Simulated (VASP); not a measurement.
# Al2Pd (Fm-3m) in VASP: notebook

One crystal, Al2Pd, is run at these levels: r2SCAN; tasks: single point, relaxation of cell and atoms.

Everything below comes from runs of VASP 6.6.1. Logs are shortened: lines on timing, memory, paths and dates and some standing lists are left out, and cuts for length are marked.

### 1 The crystal as given

It takes space group Fm-3m (No. 225, cubic). The conventional cell has a = 5.899 Å, b = 5.899 Å, c = 5.899 Å, α = 90.00°, β = 90.00°, γ = 90.00°. Around Al (site symmetry -43m) lie 4 Pd at 2.55 Å. Pd (site symmetry m-3m) has 8 Al at 2.55 Å as nearest neighbours.

The cell comes from a database or a generator and needn't be the stable form of this composition.

### 2 Single point, r2SCAN

The input, POSCAR:

```
Al2Pd
1.0
    0.0000000000      2.9495355677      2.9495355677
    2.9495355677      0.0000000000      2.9495355677
    2.9495355677      2.9495355677      0.0000000000
Al Pd
2 1
Direct
    0.2500000000      0.2500000000      0.2500000000
    0.7500000000      0.7500000000      0.7500000000
    0.0000000000      0.0000000000      0.0000000000
```

The input, INCAR.step1:

```
ALGO = Normal
EDIFF = 1E-4
ENCUT = 520
GGA = PE
ISMEAR = 0
LASPH = T
LCHARG = F
LREAL = F
LWAVE = T
NBANDS = 15
NELM = 80
PREC = Accurate
SIGMA = 0.1
```

The input, INCAR.step2:

```
ALGO = Normal
EDIFF = 1E-6
ENCUT = 520
ISIF = 2
ISMEAR = 0
ISTART = 1
LASPH = T
LCHARG = F
LMIXTAU = T
LREAL = F
LWAVE = F
METAGGA = R2SCAN
NBANDS = 15
NELM = 80
PREC = Accurate
SIGMA = 0.1
```

The input, KPOINTS:

```
k-points
0
Gamma
  6 6 6
```

Potentials or basis: VASP PAW PBE potentials, release 64 (Al, Pd).

Launch:

```sh
> cat potpaw_PBE.64/Al/POTCAR potpaw_PBE.64/Pd/POTCAR > POTCAR
> cp INCAR.step1 INCAR
> mpirun -np 1 vasp_std > vasp.out
> cp INCAR.step2 INCAR
> mpirun -np 1 vasp_std > vasp.out
```

OUTCAR:

```text
EDIFF = 1E-6
   ENCUT = 520
   ISIF = 2
   ISMEAR = 0
   ISTART = 1
   LASPH = T
   LREAL = F
   METAGGA = R2SCAN
   NELM = 80
   PREC = Accurate

 ion  position               nearest neighbor table
   1  0.250  0.250  0.250-   3 2.55   3 2.55   3 2.55   3 2.55   2 2.95   2 2.95   2 2.95   2 2.95
                             2 2.95   2 2.95
   2  0.750  0.750  0.750-   3 2.55   3 2.55   3 2.55   3 2.55   1 2.95   1 2.95   1 2.95   1 2.95
                             1 2.95   1 2.95
   3  0.000  0.000  0.000-   2 2.55   2 2.55   2 2.55   1 2.55   2 2.55   1 2.55   1 2.55   1 2.55

  LATTYP: Found a face centered cubic cell.
 ALAT       =     5.8990711354

  Lattice vectors:

 A1 = (   0.0000000000,   2.9495355677,   2.9495355677)
 A2 = (   2.9495355677,   0.0000000000,   2.9495355677)
 A3 = (   2.9495355677,   2.9495355677,   0.0000000000)

Analysis of symmetry for initial positions (statically):
=====================================================================
 Subroutine PRICEL returns:
 Original cell was already a primitive cell.

 Routine SETGRP: Setting up the symmetry group for a
 face centered cubic supercell.

 Subroutine GETGRP returns: Found 48 space group operations
 (whereof 48 operations were pure point group operations)
 out of a pool of 48 trial point group operations.

The static configuration has the point symmetry O_h .

Analysis of symmetry for dynamics (positions and initial velocities):
=====================================================================
 Subroutine PRICEL returns:
 Original cell was already a primitive cell.

 Routine SETGRP: Setting up the symmetry group for a
 face centered cubic supercell.

 Subroutine GETGRP returns: Found 48 space group operations
 (whereof 48 operations were pure point group operations)
 out of a pool of 48 trial point group operations.

The dynamic configuration has the point symmetry O_h .

 Subroutine INISYM returns: Found 48 space group operations
 (whereof 48 operations are pure point group operations),
 and found     1 'primitive' translations

----------------------------------------------------------------------------------------

                                     Primitive cell

  volume of cell :      51.3205

  direct lattice vectors                    reciprocal lattice vectors
     0.000000000  2.949535568  2.949535568    -0.169518213  0.169518213  0.169518213
     2.949535568  0.000000000  2.949535568     0.169518213 -0.169518213  0.169518213
     2.949535568  2.949535568  0.000000000     0.169518213  0.169518213 -0.169518213

  length of vectors
     4.171273203  4.171273203  4.171273203     0.293614159  0.293614159  0.293614159

  position of ions in fractional coordinates (direct lattice)
     0.250000000  0.250000000  0.250000000
     0.750000000  0.750000000  0.750000000
     0.000000000  0.000000000  0.000000000

  ion indices of the primitive-cell ions
   primitive index   ion index
                 1           1
                 2           2
                 3           3

----------------------------------------------------------------------------------------

 KPOINTS: k-points

Automatic generation of k-mesh.
 Grid dimensions read from file:
 generate k-points for:    6    6    6

 Generating k-lattice:

  Cartesian coordinates                     Fractional coordinates (reciprocal lattice)
    -0.028253036  0.028253036  0.028253036     0.166666667  0.000000000  0.000000000
     0.028253036 -0.028253036  0.028253036     0.000000000  0.166666667  0.000000000
     0.028253036  0.028253036 -0.028253036     0.000000000  0.000000000  0.166666667

  Length of vectors
     0.048935693  0.048935693  0.048935693

  Shift w.r.t. Gamma in fractional coordinates (k-lattice)
     0.000000000  0.000000000  0.000000000

 Subroutine IBZKPT returns following result:
 ===========================================

 Found     16 irreducible k-points:

 Following reciprocal coordinates:
            Coordinates               Weight
  0.000000  0.000000  0.000000      1.000000
  0.166667  0.000000  0.000000      8.000000
  0.333333  0.000000  0.000000      8.000000
  0.500000  0.000000  0.000000      4.000000
  0.166667  0.166667  0.000000      6.000000
  0.333333  0.166667  0.000000     24.000000
[... 8 lines left out ...]
 -0.333333  0.333333  0.166667     24.000000
 -0.333333  0.500000  0.166667     12.000000
   k-points           NKPTS =     16   k-points in BZ     NKDIM =     16   number of bands    NBANDS=     15
   number of dos      NEDOS =    301   number of ions     NIONS =      3
   total plane-waves  NPLWV =  32768
   dimension x,y,z NGX =    32 NGY =   32 NGZ =   32
   dimension x,y,z NGXF=    64 NGYF=   64 NGZF=   64
   ions per type =               2   1
   NGX,Y,Z   is equivalent  to a cutoff of  12.75, 12.75, 12.75 a.u.
   NGXF,Y,Z  is equivalent  to a cutoff of  25.51, 25.51, 25.51 a.u.
 SYSTEM =  unknown system
   PREC   = accura    normal or accurate (medium, high low for compatibility)
   ISTART =      1    job   : 0-new  1-cont  2-samecut
   ICHARG =      0    charge: 1-file 2-atom 10-const
   ISPIN  =      1    spin polarized calculation?
   LNONCOLLINEAR =      F non collinear calculations
   LSORBIT =      F    spin-orbit coupling
   LASPH  =      T    aspherical Exc in radial PAW
   ENCUT  =  520.0 eV  38.22 Ry    6.18 a.u.   7.76  7.76  7.76*2*pi/ulx,y,z
   NELM   =     80;   NELMIN=  2; NELMDL=  0     # of ELM steps
   EDIFF  = 0.1E-05   stopping-criterion for ELM
   LREAL  =      F    real-space projection
   EDIFFG = 0.1E-04   stopping-criterion for IOM
   NSW    =      0    number of steps for IOM
   IBRION =     -1    ionic relax: 0-MD 1-quasi-New 2-CG
   NFREE  =      0    steps in history (QN), initial steepest desc. (CG)
   ISIF   =      2    stress and relaxation
   ISYM   =      2    0-nonsym 1-usesym 2-fastsym
   POTIM  = 0.5000    time-step for ionic-motion
   TEBEG  =    0.0;   TEEND  =   0.0 temperature during run
   PSTRESS=    0.0 pullay stress
   NELECT =      16.0000    total number of electrons
   NUPDOWN=      -1.0000    fix difference up-down
   EMIN   =  10.00;   EMAX   =-10.00  energy-range for DOS
   EFERMI =   0.00;   METHOD = LEGACY
   ISMEAR =     0;   SIGMA  =   0.10  broadening in eV -4-tet -1-fermi 0-gaus
   EFERMI_NEDOS =   21; number of points for ismear=-14 and -15
   IALGO  =     38    algorithm
   IMIX   =      4    mixing-type and parameters
     AMIX     =   0.40;   BMIX     =  1.00
     AMIX_MAG =   1.60;   BMIX_MAG =  1.00
  volume/ion in A,a.u.               =      17.11       115.44
  Fermi-wavevector in a.u.,A,eV,Ry     =   1.110072  2.097732 16.765916  1.232260
  Thomas-Fermi vector in A             =   2.246619
   LORBIT       =      0    0 simple, 1 ext, 2 COOP (PROOUT), +10 PAW based schemes
   METAGGA = R2SCAN    functional components
   LHFCALC =     F    Hartree Fock is set to
   AEXX    =    0.0000 exact exchange contribution
   IVDW    =     0    specifies the selected vdW correction
   LEPSILON=     F    determine dielectric tensor
   LRPA    =     F    only Hartree local field effects (RPA)
 non-spin polarized calculation
 Gauss-broadening in eV      SIGMA  =   0.10
  energy-cutoff  :      520.00
  volume of cell :       51.32
 maximum number of plane-waves:      1411
   NGX = 15   NGY = 15   NGZ = 15

 number of electron      16.0000003 magnetization

 Free energy of the ion-electron system (eV)
  ---------------------------------------------------
  ext. energy  EPLUGINS =         0.00000000
  ---------------------------------------------------
  free energy    TOTEN  =       -38.33119516 eV

  energy without entropy =      -38.32261500  energy(sigma->0) =      -38.32690508

 E-fermi :   7.5782     XC(G=0): -11.3732

 val. band max:        7.5307619984   @ k =  -0.3333   0.3333   0.0000
 cond. band min:       7.6581479515   @ k =  -0.1667   0.1667   0.0000
 fundamental gap:      0.1273859531
 Fermi energy:         7.5782000379

 k-point     1 :       0.0000    0.0000    0.0000
  band No.  band energies     occupation
      1      -2.4764      2.00000
      2       2.4996      2.00000
      3       2.4996      2.00000
      4       2.4996      2.00000
      5       3.6655      2.00000
      6       3.6655      2.00000
      7      11.4634      0.00000
      8      11.8117      0.00000
      9      11.8117      0.00000
     10      11.8117      0.00000
     11      12.3936      0.00000
     12      12.3936      0.00000
     13      12.3936      0.00000
     14      14.6621      0.00000
     15      14.6621      0.00000

 k-point     2 :       0.1667    0.0000    0.0000
  band No.  band energies     occupation
      1      -2.0890      2.00000
      2       2.3168      2.00000
      3       2.6050      2.00000
      4       2.6050      2.00000
      5       3.6425      2.00000
      6       3.6425      2.00000
      7       8.4527      0.00000
      8      10.6213      0.00000
      9      10.6213      0.00000
     10      11.8287      0.00000
     11      13.3574      0.00000
     12      13.3574      0.00000
     13      14.0778      0.00000
     14      14.0952      0.00000
     15      14.0952      0.00000

 k-point     3 :       0.3333    0.0000    0.0000
  band No.  band energies     occupation
      1      -1.0099      2.00000
      2       1.8780      2.00000
      3       2.7572      2.00000
      4       2.7572      2.00000
      5       3.7179      2.00000
      6       3.7179      2.00000
      7       5.4120      2.00000
      8       9.3944      0.00000
      9       9.3944      0.00000
     10      12.1207      0.00000
     11      12.5163      0.00000
     12      12.5163      0.00000
     13      13.5797      0.00000
     14      16.2495      0.00000
     15      16.2495      0.00000

 k-point     4 :       0.5000    0.0000    0.0000
  band No.  band energies     occupation
      1       0.0324      2.00000
      2       1.3379      2.00000
      3       2.7872      2.00000
      4       2.7873      2.00000
      5       3.8458      2.00000
      6       3.8458      2.00000
      7       4.0557      2.00000
      8       8.8390      0.00000
      9       8.8390      0.00000
     10      12.0525      0.00000
     11      12.2475      0.00000
     12      12.2475      0.00000
     13      13.5706      0.00000
     14      18.0705      0.00000
     15      18.0705      0.00000
[... 163 lines left out ...]
 k-point    14 :       0.5000    0.3333    0.1667
  band No.  band energies     occupation
      1      -0.0541      2.00000
      2       1.7480      2.00000
      3       2.6821      2.00000
      4       3.1909      2.00000
      5       3.4708      2.00000
      6       3.8890      2.00000
      7       5.4051      2.00000
      8       6.0328      2.00000
      9       7.6981      0.08994
     10      11.7678      0.00000
     11      12.5351      0.00000
     12      13.7085      0.00000
     13      16.2094      0.00000
     14      17.4229      0.00000
     15      17.6035      0.00000

 k-point    15 :      -0.3333    0.3333    0.1667
  band No.  band energies     occupation
      1       0.9840      2.00000
      2       1.5109      2.00000
      3       2.5508      2.00000
      4       3.2472      2.00000
      5       3.4214      2.00000
      6       4.0166      2.00000
      7       4.2846      2.00000
      8       5.7338      2.00000
      9       7.0190      2.00000
     10      11.9656      0.00000
     11      12.7124      0.00000
     12      15.1865      0.00000
     13      15.2216      0.00000
     14      16.9463      0.00000
     15      17.9936      0.00000

 k-point    16 :      -0.3333    0.5000    0.1667
  band No.  band energies     occupation
      1       1.5824      2.00000
      2       1.6076      2.00000
      3       2.0973      2.00000
      4       3.3661      2.00000
      5       3.5902      2.00000
      6       4.0708      2.00000
      7       4.3376      2.00000
      8       5.2052      2.00000
      9       6.3059      2.00000
     10      11.4641      0.00000
     11      12.6739      0.00000
     12      14.2512      0.00000
     13      16.4566      0.00000
     14      18.7247      0.00000
     15      19.9390      0.00000

------------------------ aborting loop because EDIFF is reached ----------------------------------------

  FORCE on cell =-STRESS in cart. coord.  units (eV):
  Direction    XX          YY          ZZ          XY          YZ          ZX
  --------------------------------------------------------------------------------------
  -------------------------------------------------------------------------------------
  Total       -0.0017750     -0.0017750     -0.0017750      0.0000000      0.0000000     -0.0000000
  in kB       -0.0554143     -0.0554143     -0.0554143      0.0000000      0.0000000     -0.0000000
  external PRESSURE =      -0.0554143 kB  Pullay stress =       0.0000000 kB

 VOLUME and BASIS-vectors are now :
 -----------------------------------------------------------------------------
  energy-cutoff  :      520.00
  volume of cell :       51.32
      direct lattice vectors                 reciprocal lattice vectors
     0.000000000  2.949535568  2.949535568    -0.169518213  0.169518213  0.169518213
     2.949535568  0.000000000  2.949535568     0.169518213 -0.169518213  0.169518213
     2.949535568  2.949535568  0.000000000     0.169518213  0.169518213 -0.169518213

 POSITION                                       TOTAL-FORCE (eV/Angst)
 -----------------------------------------------------------------------------------
      1.47477      1.47477      1.47477        -0.000000     -0.000000     -0.000000
      4.42430      4.42430      4.42430         0.000000      0.000000      0.000000
      0.00000      0.00000      0.00000        -0.000000      0.000000     -0.000000
 -----------------------------------------------------------------------------------
    total drift:                                0.000000     -0.000000      0.000000

  FREE ENERGIE OF THE ION-ELECTRON SYSTEM (eV)
  ---------------------------------------------------
  free  energy   TOTEN  =       -38.3311951569 eV

  energy  without entropy=      -38.3226149953  energy(sigma->0) =      -38.32690508
```

It took 18 s on 1 thread of Intel Xeon 6975P-C (Granite Rapids), shared host; peak memory 0.18 GiB.

Results:

| Quantity | Value |
| --- | --- |
| Free energy | -38.3312 eV |
| Pressure | 0.0 GPa |
| Band gap on the k mesh | none (metal or under the smearing width) |

Levels at points of the mesh, in eV from the Fermi level:
```
           k point  band 6  band 7  band 8  band 9  band 10  band 11
(0.00, 0.00, 0.00)   -3.91    3.89    4.23    4.23     4.23     4.82
(0.50, 0.00, 0.00)   -3.73   -3.52    1.26    1.26     4.47     4.67
(0.50, 0.50, 0.00)   -3.51   -2.94   -1.54   -1.54     2.48     3.47
```

Caveat: the PAW data sets were made with another functional, which shifts forces and pressure a little.

(Part 1 of 2 ends here.)
